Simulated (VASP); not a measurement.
A run of VASP 6.6.1:

Contents of INCAR:

```
SYSTEM = Ta2Be
PREC     = Accurate       ! precision mode
ENCUT    = 520            ! plane-wave cutoff, eV
EDIFF    = 1E-7           ! SCF threshold, eV
ISMEAR   = 1              ! smearing method
SIGMA    = 0.1            ! smearing width, eV
LREAL    = .FALSE.        ! projectors in reciprocal space
LASPH    = .TRUE.         ! aspherical terms in the spheres
NELM     = 80             ! most SCF steps
ALGO     = Normal         ! electronic algorithm
ISIF     = 2              ! what is computed and relaxed
LWAVE    = .FALSE.        ! write WAVECAR
LCHARG   = .FALSE.        ! write CHGCAR
GGA      = PE             ! functional
IVDW     = 1              ! dispersion correction
```

The input Ta2Be.cif:

```cif
data_Ta2Be
_cell_length_a 5.76781398
_cell_length_b 5.76781398
_cell_length_c 4.69780682
_cell_angle_alpha 90.00000000
_cell_angle_beta 90.00000000
_cell_angle_gamma 90.00000000
_space_group_name_H-M_alt 'I4/mcm'
_space_group_name_Hall '-I 4 2c'
_space_group_IT_number 140
loop_
_space_group_symop_operation_xyz
'x,y,z'
'-x,-y,-z'
'-y,x,z'
'y,-x,-z'
'-x,-y,z'
'x,y,-z'
'y,-x,z'
'-y,x,-z'
'x,-y,-z+1/2'
'-x,y,z+1/2'
'-y,-x,-z+1/2'
'y,x,z+1/2'
'-x,y,-z+1/2'
'x,-y,z+1/2'
'y,x,-z+1/2'
'-y,-x,z+1/2'
'x+1/2,y+1/2,z+1/2'
'-x+1/2,-y+1/2,-z+1/2'
'-y+1/2,x+1/2,z+1/2'
'y+1/2,-x+1/2,-z+1/2'
'-x+1/2,-y+1/2,z+1/2'
'x+1/2,y+1/2,-z+1/2'
'y+1/2,-x+1/2,z+1/2'
'-y+1/2,x+1/2,-z+1/2'
'x+1/2,-y+1/2,-z'
'-x+1/2,y+1/2,z'
'-y+1/2,-x+1/2,-z'
'y+1/2,x+1/2,z'
'-x+1/2,y+1/2,-z'
'x+1/2,-y+1/2,z'
'y+1/2,x+1/2,-z'
'-y+1/2,-x+1/2,z'
loop_
_atom_site_label
_atom_site_type_symbol
_atom_site_symmetry_multiplicity
_atom_site_Wyckoff_symbol
_atom_site_fract_x
_atom_site_fract_y
_atom_site_fract_z
_atom_site_occupancy
Ta1 Ta 8 h 0.8397997200 0.6602002800 0.0000000000 1
Be1 Be 4 a 0.0000000000 0.0000000000 0.2500000000 1
```

The input KPOINTS:

```
Automatic mesh
0
G
  5 5 6
  0 0 0
```

File POSCAR:

```
Ta Be
 1.0000000000000000
     5.7678139799999997    0.0000000000000000    0.0000000000000000
     0.0000000000000000    5.7678139799999997    0.0000000000000000
     0.0000000000000000    0.0000000000000000    4.6978068200000003
 Ta  Be 
   8   4
Cartesian
  4.8438085654160856  3.8079124045839134  0.0000000000000000
  0.9240054145839142  1.9599015754160862  0.0000000000000000
  1.9599015754160862  4.8438085654160856  0.0000000000000000
  3.8079124045839134  0.9240054145839142  0.0000000000000000
  4.8438085654160856  1.9599015754160862  2.3489034100000001
  0.9240054145839142  3.8079124045839134  2.3489034100000001
  1.9599015754160862  0.9240054145839142  2.3489034100000001
  3.8079124045839134  4.8438085654160856  2.3489034100000001
  0.0000000000000000  0.0000000000000000  1.1744517050000001
  0.0000000000000000  0.0000000000000000  3.5233551150000002
  2.8839069899999998  2.8839069899999998  3.5233551150000002
  2.8839069899999998  2.8839069899999998  1.1744517050000001
```

Potentials or basis: VASP PAW PBE potentials, release 64 (Ta_pv, Be_sv).

Command:

```sh
$ ase convert -i cif -o vasp Ta2Be.cif POSCAR
$ cat potpaw_PBE.64/Ta_pv/POTCAR potpaw_PBE.64/Be_sv/POTCAR > POTCAR
$ mpirun -np 1 vasp_std > vasp.out
```

Hardware: 1 thread of AMD EPYC 7R43 64-Core Processor (Zen 3), with other jobs on the host.

Task: How long does it take, and how much memory?

Result: It took 6 min on 1 thread of AMD EPYC 7R43 64-Core Processor (Zen 3), on a shared host, peak memory 0.31 GiB. Counts: scf iterations 15, k points 24.
